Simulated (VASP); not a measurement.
Wanted: the native input for a VASP 6.6.1 run.

* Task: single point
* Functional: r2SCAN
* Potentials or basis: VASP PAW PBE potentials, release 64 (Sn_d, F)
* Cutoff: 660 eV
* k mesh: 6 × 6 × 6
* Occupations: fermi-dirac, width 0.1 eV
* Spin: no spin polarisation
* Dipole correction: no
* Further INCAR settings: ALGO = Normal; EDIFF = 1e-06; NBANDS = 45

Crystal: SnF3.

```
CELL_PARAMETERS angstrom
0.00000 4.35214 4.35214
4.35214 0.00000 4.35214
4.35214 4.35214 0.00000
ATOMIC_POSITIONS crystal
Sn 0.00000 0.00000 0.00000
Sn 0.50000 0.50000 0.50000
F 0.72729 0.27271 0.27271
F 0.27271 0.72729 0.27271
F 0.27271 0.72729 0.72729
F 0.72729 0.27271 0.72729
F 0.27271 0.27271 0.72729
F 0.72729 0.72729 0.27271
```

One way to write it, as run:

POSCAR

```
SnF3
1.0
    0.0000000000      4.3521352277      4.3521352277
    4.3521352277      0.0000000000      4.3521352277
    4.3521352277      4.3521352277      0.0000000000
Sn F
2 6
Direct
    0.0000000000      0.0000000000      0.0000000000
    0.5000000000      0.5000000000      0.5000000000
    0.7272948137      0.2727051863      0.2727051863
    0.2727051863      0.7272948137      0.2727051863
    0.2727051863      0.7272948137      0.7272948137
    0.7272948137      0.2727051863      0.7272948137
    0.2727051863      0.2727051863      0.7272948137
    0.7272948137      0.7272948137      0.2727051863
```

INCAR.step1

```
PREC = Accurate
ENCUT = 660
ISMEAR = -1
SIGMA = 0.1
LREAL = False
LASPH = True
NELM = 120
NBANDS = 45
GGA = PE
ALGO = Normal
EDIFF = 1E-5
LWAVE = True
LCHARG = False
GGA_COMPAT = False
```

INCAR.step2

```
PREC = Accurate
ENCUT = 660
EDIFF = 1E-6
ISMEAR = -1
SIGMA = 0.1
LREAL = False
LASPH = True
NELM = 120
ALGO = Normal
ISIF = 2
LWAVE = False
LCHARG = False
METAGGA = R2SCAN
LMIXTAU = True
NBANDS = 45
ISTART = 1
GGA_COMPAT = False
```

KPOINTS

```
regular mesh
0
Gamma
  6 6 6
```

Potentials or basis: VASP PAW PBE potentials, release 64 (Sn_d, F).

Command:

```console
$ cat potpaw_PBE.64/Sn_d/POTCAR potpaw_PBE.64/F/POTCAR > POTCAR
$ cp INCAR.step1 INCAR
$ mpirun -np 1 vasp_std > vasp.out
$ cp INCAR.step2 INCAR
$ mpirun -np 1 vasp_std > vasp.out
```

Results of the run:

```
Pressure               : 0.3 GPa
Largest force          : 0.150 eV/Å
Band gap on the k mesh : 3.39 eV (least direct gap 3.92 eV)
```

Caveat: the PAW data sets were made with another functional, which shifts forces and pressure a little; spin-orbit coupling is left out, which moves the levels of the heavy elements.

It took 11 min on 1 thread of AMD EPYC 7R13 Processor (Zen 3), with other jobs on the host, peak memory 0.46 GiB.
